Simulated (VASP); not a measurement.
# A vacancy on the O site in a supercell of HfO2

Wanted: what a vacancy on the O site costs in HfO2 and how the lattice relaxes round it. The start is a cell from a database of measured crystal structures.

Main program and level: VASP 6.6.1; PBEsol; plane waves and PAW (Hf, O), in the first sound run; inputs show where later runs differ.

Report form: the programs' logs are mostly left out.

### Step 1. The host crystal

It takes space group Fm-3m (No. 225, cubic). The conventional cell has a = 5.115 Å, b = 5.115 Å, c = 5.115 Å, α = 90.00°, β = 90.00°, γ = 90.00°. Nearest to Hf lie 8 O at 2.21 Å. O has 4 Hf at 2.21 Å nearest. Farther neighbours and most contacts between anions are not listed.

Structure file:

```xyz
3
Lattice="0.0000 2.5575 2.5575 2.5575 0.0000 2.5575 2.5575 2.5575 0.0000" Properties=species:S:1:pos:R:3 pbc="T T T"
Hf    0.0000    0.0000    0.0000
O     3.8363    3.8363    3.8363
O     1.2788    1.2788    1.2788
```

### Step 2. Relaxing the host crystal

The later steps need the crystal at this functional's own lattice; a raised cutoff keeps the stress reliable while the cell changes.

Input file INCAR:

```
SYSTEM = HfO2
PREC = Accurate
ENCUT = 520
EDIFF = 1E-06
NELM = 120
ISMEAR = 0
SIGMA = 0.05
LREAL = .FALSE.
ALGO = Normal
GGA = PS
NBANDS = 14
LASPH = .TRUE.
LORBIT = 11
LWAVE = .FALSE.
LCHARG = .FALSE.
KPAR = 16
IBRION = 2
NSW = 40
ISIF = 3
EDIFFG = -0.02
POTIM = 0.4
```

Input file POSCAR:

```
HfO2
1.0
    0.0000000000      2.5575000000      2.5575000000
    2.5575000000      0.0000000000      2.5575000000
    2.5575000000      2.5575000000      0.0000000000
Hf O
1 2
Direct
    0.0000000000      0.0000000000      0.0000000000
    0.7500000000      0.7500000000      0.7500000000
    0.2500000000      0.2500000000      0.2500000000
```

Input file KPOINTS:

```
Automatic mesh
0
Gamma
6 6 6
0 0 0
```

PAW data sets: Hf and O (PBE family, release 64).

The run is started by

```console
> mpirun -np 16 vasp_std
```

The job ended after 6.2 s (16 MPI ranks of Intel Xeon 6975P-C (Granite Rapids), shared host; peak memory 2.9 GiB).

The gap is read on the k-mesh alone, so it is an upper bound where the band edges lie off the mesh. The PAW data sets were made with PBE, which is usual practice but a small mismatch for other functionals. The data set Hf keeps the semicore shell frozen, which is cheaper and a little less accurate. The run keeps the 48 symmetry operations of its start, so it cannot find a distortion of lower symmetry.

Relaxation path:

```csv
step,energy less that of the first step (eV),largest force (eV/Å),pressure (GPa),volume (Å³)
1,0.0000,0.0000,-14.78,33.46
2,0.0297,0.0000,21.11,29.63
3,-0.0913,0.0000,-0.21,31.60
```

```csv
"conventional cell, symmetrised",before,after,change
a (Å),5.115,5.018,-1.9 %
b (Å),5.115,5.018,-1.9 %
c (Å),5.115,5.018,-1.9 %
volume (Å³/atom),11.15,10.53,-5.6 %
```

Final coordinates:

```cif
data_structure
_symmetry_space_group_name_H-M 'P 1'
_symmetry_Int_Tables_number 1
_cell_length_a 3.5486
_cell_length_b 3.5486
_cell_length_c 3.5486
_cell_angle_alpha 60.000
_cell_angle_beta 60.000
_cell_angle_gamma 60.000
_cell_volume 31.60
loop_
_atom_site_label
_atom_site_type_symbol
_atom_site_fract_x
_atom_site_fract_y
_atom_site_fract_z
_atom_site_occupancy
Hf1 Hf 0.00000 0.00000 0.00000 1
O2 O 0.75000 0.75000 0.75000 1
O3 O 0.25000 0.25000 0.25000 1
```

A gap read on the k-mesh alone can miss the band edges.

This step gave:

```
electronic cycles                               : 27
electrons                                       : 16
free energy (TOTEN)                             : -31.72 eV
Fermi energy                                    : 4.880 eV
labelled metallic, from the levels on this mesh : no
gap on the k-mesh                               : 3.711 eV
least direct gap on the k-mesh                  : 3.711 eV
```

The run ended after 3 ionic steps, 0.091 eV below its first step, once forces and stress met EDIFFG = -0.02.

### Step 3. Relax the host again, on a new basis

The volume changed by more than 5 %, so the plane waves of the start no longer fit; a second relaxation removes that error.

Edit INCAR of step 2 so:

```diff
@@ -17,3 +17,3 @@
 IBRION = 2
-NSW = 40
+NSW = 30
 ISIF = 3
```

Input file POSCAR:

```
HfO2
1.0
    0.0000000000      2.5092149266      2.5092149266
    2.5092149266      0.0000000000      2.5092149266
    2.5092149266      2.5092149266      0.0000000000
Hf O
1 2
Direct
    0.0000000000      0.0000000000      0.0000000000
    0.7500000000      0.7500000000      0.7500000000
    0.2500000000      0.2500000000      0.2500000000
```

Input file KPOINTS:

```
Automatic mesh
0
Gamma
7 7 7
0 0 0
```

The run is started by

```console
> mpirun -np 16 vasp_std
```

It took 3 s on 16 MPI ranks; peak memory 2.6 GiB; 36 s of CPU time.

Little changed from the start: no atom moved by 0.005 Å and no cell edge by 0.1 %.

Numbers from this step:

```
electronic cycles              : 12
Fermi energy                   : 4.868 eV
gap on the k-mesh              : 3.881 eV
least direct gap on the k-mesh : 4.089 eV
```

The start already met the threshold, so nothing moved.

### Step 4. Screening in the host

Charged cells interact with their images through the host's screening, so the correction needs its dielectric constant.

Input file INCAR:

```
SYSTEM = HfO2
PREC = Accurate
ENCUT = 400
EDIFF = 1E-08
NELM = 120
ISMEAR = 0
SIGMA = 0.05
LREAL = .FALSE.
ALGO = Normal
GGA = PS
NBANDS = 14
LASPH = .TRUE.
LWAVE = .FALSE.
LCHARG = .FALSE.
KPAR = 16
LEPSILON = .TRUE.
IBRION = 8
NSW = 1
```

POSCAR is that of step 3.

Input file KPOINTS:

```
Automatic mesh
0
Gamma
8 8 8
0 0 0
```

The run is started by

```console
> mpirun -np 16 vasp_std
```

Elapsed: 29 s, on 16 MPI ranks; peak memory 3.9 GiB.

Energies printed during the response cycles are not total energies of the cell.

This step gave:

```
pressure of the cell           : -6.605 GPa
largest force of the cell      : 0 eV/Å
Fermi energy                   : 4.917 eV
gap on the k-mesh              : 3.724 eV
least direct gap on the k-mesh : 3.724 eV
```

Electronic dielectric tensor with local fields:

```
5.16 0.00 0.00
0.00 5.16 0.00
0.00 0.00 5.16
```

Ionic part of the static dielectric tensor:

```
25.44  0.00  0.00
 0.00 25.44  0.00
 0.00  0.00 25.44
```

Born effective charge (e), principal values of the symmetric part by kind of site:

```csv
atom,atoms with these values,low,middle,high,mean
Hf1,1,5.55,5.55,5.55,5.55
O2,2,-2.77,-2.77,-2.77,-2.77
```

In full for Hf1:

```
5.55 0.00 0.00
0.00 5.55 0.00
0.00 0.00 5.55
```

Lines of the infrared spectrum (strongest = 100):

```csv
position (cm⁻¹),lines merged,"squared mode dipole, relative"
263,3,100
592,3,0.0
```

The electrons screen with a mean of 5.16 and the ions add 25.44; the sum enters the correction.

### Step 5. The perfect supercell

System of this step: HfO2. The cell holds 108 atoms: 36 Hf and 72 O. Cell: a = 14.194 Å, b = 10.646 Å, c = 10.646 Å, α = 60.0°, β = 60.0°, γ = 60.0°. It derives from HfO2.

The same cell, mesh and cutoff without the defect give the energy to subtract and, in a gapped host, the band edges to count from, so that most errors cancel.

Input file INCAR:

```
SYSTEM = HfO2
PREC = Normal
ENCUT = 400
EDIFF = 1E-05
NELM = 120
ISMEAR = 0
SIGMA = 0.05
LREAL = Auto
ALGO = Fast
GGA = PS
NBANDS = 368
LASPH = .TRUE.
LORBIT = 11
LWAVE = .FALSE.
LCHARG = .FALSE.
NCORE = 4
```

Input file POSCAR:

```
HfO2
1.0
    0.0000000000     10.0368597064     10.0368597064
    7.5276447798      0.0000000000      7.5276447798
    7.5276447798      7.5276447798      0.0000000000
Hf O
36 72
Direct
    0.0000000000      0.0000000000      0.0000000000
    0.0000000000      0.0000000000      0.3333333333
    0.0000000000      0.0000000000      0.6666666667
    0.0000000000      0.3333333333      0.0000000000
    0.0000000000      0.3333333333      0.3333333333
    0.0000000000      0.3333333333      0.6666666667
    0.0000000000      0.6666666667      0.0000000000
    0.0000000000      0.6666666667      0.3333333333
    0.0000000000      0.6666666667      0.6666666667
    0.2500000000      0.0000000000      0.0000000000
    0.2500000000      0.0000000000      0.3333333333
    0.2500000000      0.0000000000      0.6666666667
    0.2500000000      0.3333333333      0.0000000000
    0.2500000000      0.3333333333      0.3333333333
    0.2500000000      0.3333333333      0.6666666667
    0.2500000000      0.6666666667      0.0000000000
    0.2500000000      0.6666666667      0.3333333333
    0.2500000000      0.6666666667      0.6666666667
    0.5000000000      0.0000000000      0.0000000000
    0.5000000000      0.0000000000      0.3333333333
    0.5000000000      0.0000000000      0.6666666667
    0.5000000000      0.3333333333      0.0000000000
    0.5000000000      0.3333333333      0.3333333333
    0.5000000000      0.3333333333      0.6666666667
    0.5000000000      0.6666666667      0.0000000000
    0.5000000000      0.6666666667      0.3333333333
    0.5000000000      0.6666666667      0.6666666667
    0.7500000000      0.0000000000      0.0000000000
    0.7500000000      0.0000000000      0.3333333333
    0.7500000000      0.0000000000      0.6666666667
[... 72 atom lines left out ...]
    0.8125000000      0.4166666667      0.0833333333
    0.8125000000      0.4166666667      0.4166666667
    0.8125000000      0.4166666667      0.7500000000
    0.8125000000      0.7500000000      0.0833333333
    0.8125000000      0.7500000000      0.4166666667
    0.8125000000      0.7500000000      0.7500000000
```

Input file KPOINTS:

```
Automatic mesh
0
Gamma
1 2 2
0 0 0
```

The run is started by

```console
> mpirun -np 16 vasp_std
```

Run time: 80 s. Hardware: 16 MPI ranks; peak memory 3.9 GiB; 21 min of CPU time.

Numbers from this step:

```
electronic cycles   : 22
electrons           : 576
free energy (TOTEN) : -1143.3353 eV
Fermi energy        : 4.920 eV
gap on the k-mesh   : 3.723 eV
```

No direct gap is given, since this cell folds other wave vectors onto the zone centre.

At this cutoff and mesh the cell shows a pressure of -6.6 GPa, where the relaxation had removed it. It comes from the smaller basis, the coarser mesh or a moment that this cell holds.

The perfect cell has a gap of 3.72 eV on this mesh, with its valence-band top at 4.644 eV, and charged states follow.

### Step 6. Relaxing the atoms

This step: PBEsol, spin-polarised, with small moments to start from; plane waves and PAW (O) (VASP 6.6.1).

System of this step: O2. The cell holds 2 atoms: 2 O. Cell: a = 11.000 Å, b = 11.500 Å, c = 14.000 Å, α = 90.0°, β = 90.0°, γ = 90.0°. Vacuum lies along a, b and c.

The reference for O is the O2 molecule, relaxed in a box at the cutoff of the large cell.

Input file INCAR:

```
SYSTEM = O
PREC = Normal
ENCUT = 400
EDIFF = 1E-05
NELM = 120
ISMEAR = 0
SIGMA = 0.01
LREAL = Auto
ALGO = Fast
GGA = PS
NBANDS = 15
ISPIN = 2
MAGMOM = 1 1
LORBIT = 11
LWAVE = .FALSE.
LCHARG = .FALSE.
NCORE = 4
LASPH = .TRUE.
IBRION = 2
NSW = 20
ISIF = 2
EDIFFG = -0.03
POTIM = 0.4
MAXMIX = 40
ISYM = 0
```

Input file POSCAR:

```
O
1.0
   11.0000000000      0.0000000000      0.0000000000
    0.0000000000     11.5000000000      0.0000000000
    0.0000000000      0.0000000000     14.0000000000
O
2
Direct
    0.5000000000      0.5000000000      0.4567857100
    0.5000000000      0.5000000000      0.5432142900
```

Input file KPOINTS:

```
Automatic mesh
0
Gamma
1 1 1
0 0 0
```

Potentials, in the order of the species: O (PBE family, release 64).

The run is started by

```console
> mpirun -np 16 vasp_gam
```

Wall time 8.2 s (16 MPI ranks); peak memory 3.3 GiB; 2 min of CPU time.

The steps of the relaxation:

```csv
step,energy less that of the first step (eV),largest force (eV/Å)
1,0.0000,1.4887
2,0.2660,5.1706
3,-0.0134,0.0351
4,-0.0134,0.0027
```

Final coordinates:

```xyz
2
Lattice="11.0000 0.0000 0.0000 0.0000 11.5000 0.0000 0.0000 0.0000 14.0000" Properties=species:S:1:pos:R:3
O     5.5000    5.7500    6.3857
O     5.5000    5.7500    7.6143
```

This step gave:

```
electronic cycles                                     : 46
electrons                                             : 12
free energy (TOTEN)                                   : -10.28 eV
moment of the cell, from the last line of the log     : 2 μB
gap between the highest filled and lowest empty level : 2.251 eV
```

Spin moment in the PAW sphere by atom:

```csv
atom,spin moment in the PAW sphere (μB)
O1,0.814
O2,0.813
```

The run ended after 4 ionic steps, 0.013 eV below its first step, once the forces on the free atoms met EDIFFG = -0.03.

Energy at zero smearing: -10.27534 eV.

### Step 7. Reference Hf

This step: PBEsol; plane waves and PAW (Hf) (VASP 6.6.1).

System of this step: Hf. Symmetry: P6_3/mmc, No. 194, hexagonal system. Conventional cell: a = 3.200 Å, b = 3.200 Å, c = 5.062 Å, α = 90.00°, β = 90.00°, γ = 120.00°. Nearest to Hf lie 12 Hf at 3.13 to 3.20 Å.

Hf is not exchanged here; its energy serves the host's formation enthalpy.

Input file INCAR:

```
SYSTEM = Hf
PREC = Normal
ENCUT = 400
EDIFF = 1E-05
NELM = 120
ISMEAR = 1
SIGMA = 0.1
LREAL = Auto
ALGO = Fast
GGA = PS
NBANDS = 10
LASPH = .TRUE.
LORBIT = 11
LWAVE = .FALSE.
LCHARG = .FALSE.
KPAR = 16
IBRION = 2
NSW = 25
ISIF = 3
EDIFFG = -0.02
POTIM = 0.4
```

Input file POSCAR:

```
Hf
1.0
    3.2000000000      0.0000000000      0.0000000000
   -1.6000000000      2.7712812921      0.0000000000
    0.0000000000      0.0000000000      5.0624000000
Hf
2
Direct
    0.0000000000      0.0000000000      0.0000000000
    0.3333333333      0.6666666667      0.5000000000
```

Input file KPOINTS:

```
Automatic mesh
0
Gamma
10 10 5
0 0 0
```

PAW data sets: Hf (PBE family, release 64).

The run is started by

```console
> mpirun -np 16 vasp_std
```

Wall time 3.8 s (16 MPI ranks); peak memory 2 GiB.

The k-mesh is coarse for a metal. The run keeps the 24 symmetry operations of its start, so it cannot find a distortion of lower symmetry.

Relaxation path:

```csv
step,energy less that of the first step (eV),largest force (eV/Å),pressure (GPa),volume (Å³)
1,0.0000,0.0000,-5.29,44.89
2,-0.0129,0.0000,5.11,41.15
3,-0.0367,0.0000,0.14,42.76
4,-0.0367,0.0000,0.05,42.81
```

```csv
"conventional cell, symmetrised",before,after,change
a (Å),3.200,3.152,-1.5 %
b (Å),3.200,3.152,-1.5 %
c (Å),5.062,4.974,-1.7 %
volume (Å³/atom),22.45,21.40,-4.6 %
```

The relaxed structure:

```xyz
2
Lattice="3.1524 0.0000 0.0000 -1.5762 2.7301 0.0000 0.0000 0.0000 4.9739" Properties=species:S:1:pos:R:3 pbc="T T T"
Hf    0.0000    0.0000    0.0000
Hf    0.0000    1.8201    2.4869
```

This step gave:

| Item | Value |
| --- | --- |
| electronic cycles | 26 |
| electrons | 8 |
| free energy (TOTEN) | -21.08 eV |
| energy at zero smearing | -21.08 eV |
| Fermi energy | 5.379 eV |
| labelled metallic, from the levels on this mesh | yes |

The run ended after 4 ionic steps, 0.037 eV below its first step, once forces and stress met EDIFFG = -0.02.

Energy at zero smearing: -21.08416 eV.

(Part 1 of 3 ends here.)

[Lines on the potential files, build, host, timing and source positions are cut from VASP's logs without a mark.]

[Logs are printed without paths, hosts, clocks, repeated set-up lines and the standing remarks that a program may print on its own settings, such as how far it seeks lower states.]

[Hosts, paths, dates, database ids (printed as entryN), source tags and the programs' standing remarks are cut or masked in the printed files.]

[In band tables of VASP the shares of atoms and orbitals are scaled to a sum of 1 inside the atoms' spheres.]

[Runs that stopped without an error message from VASP are left out.]
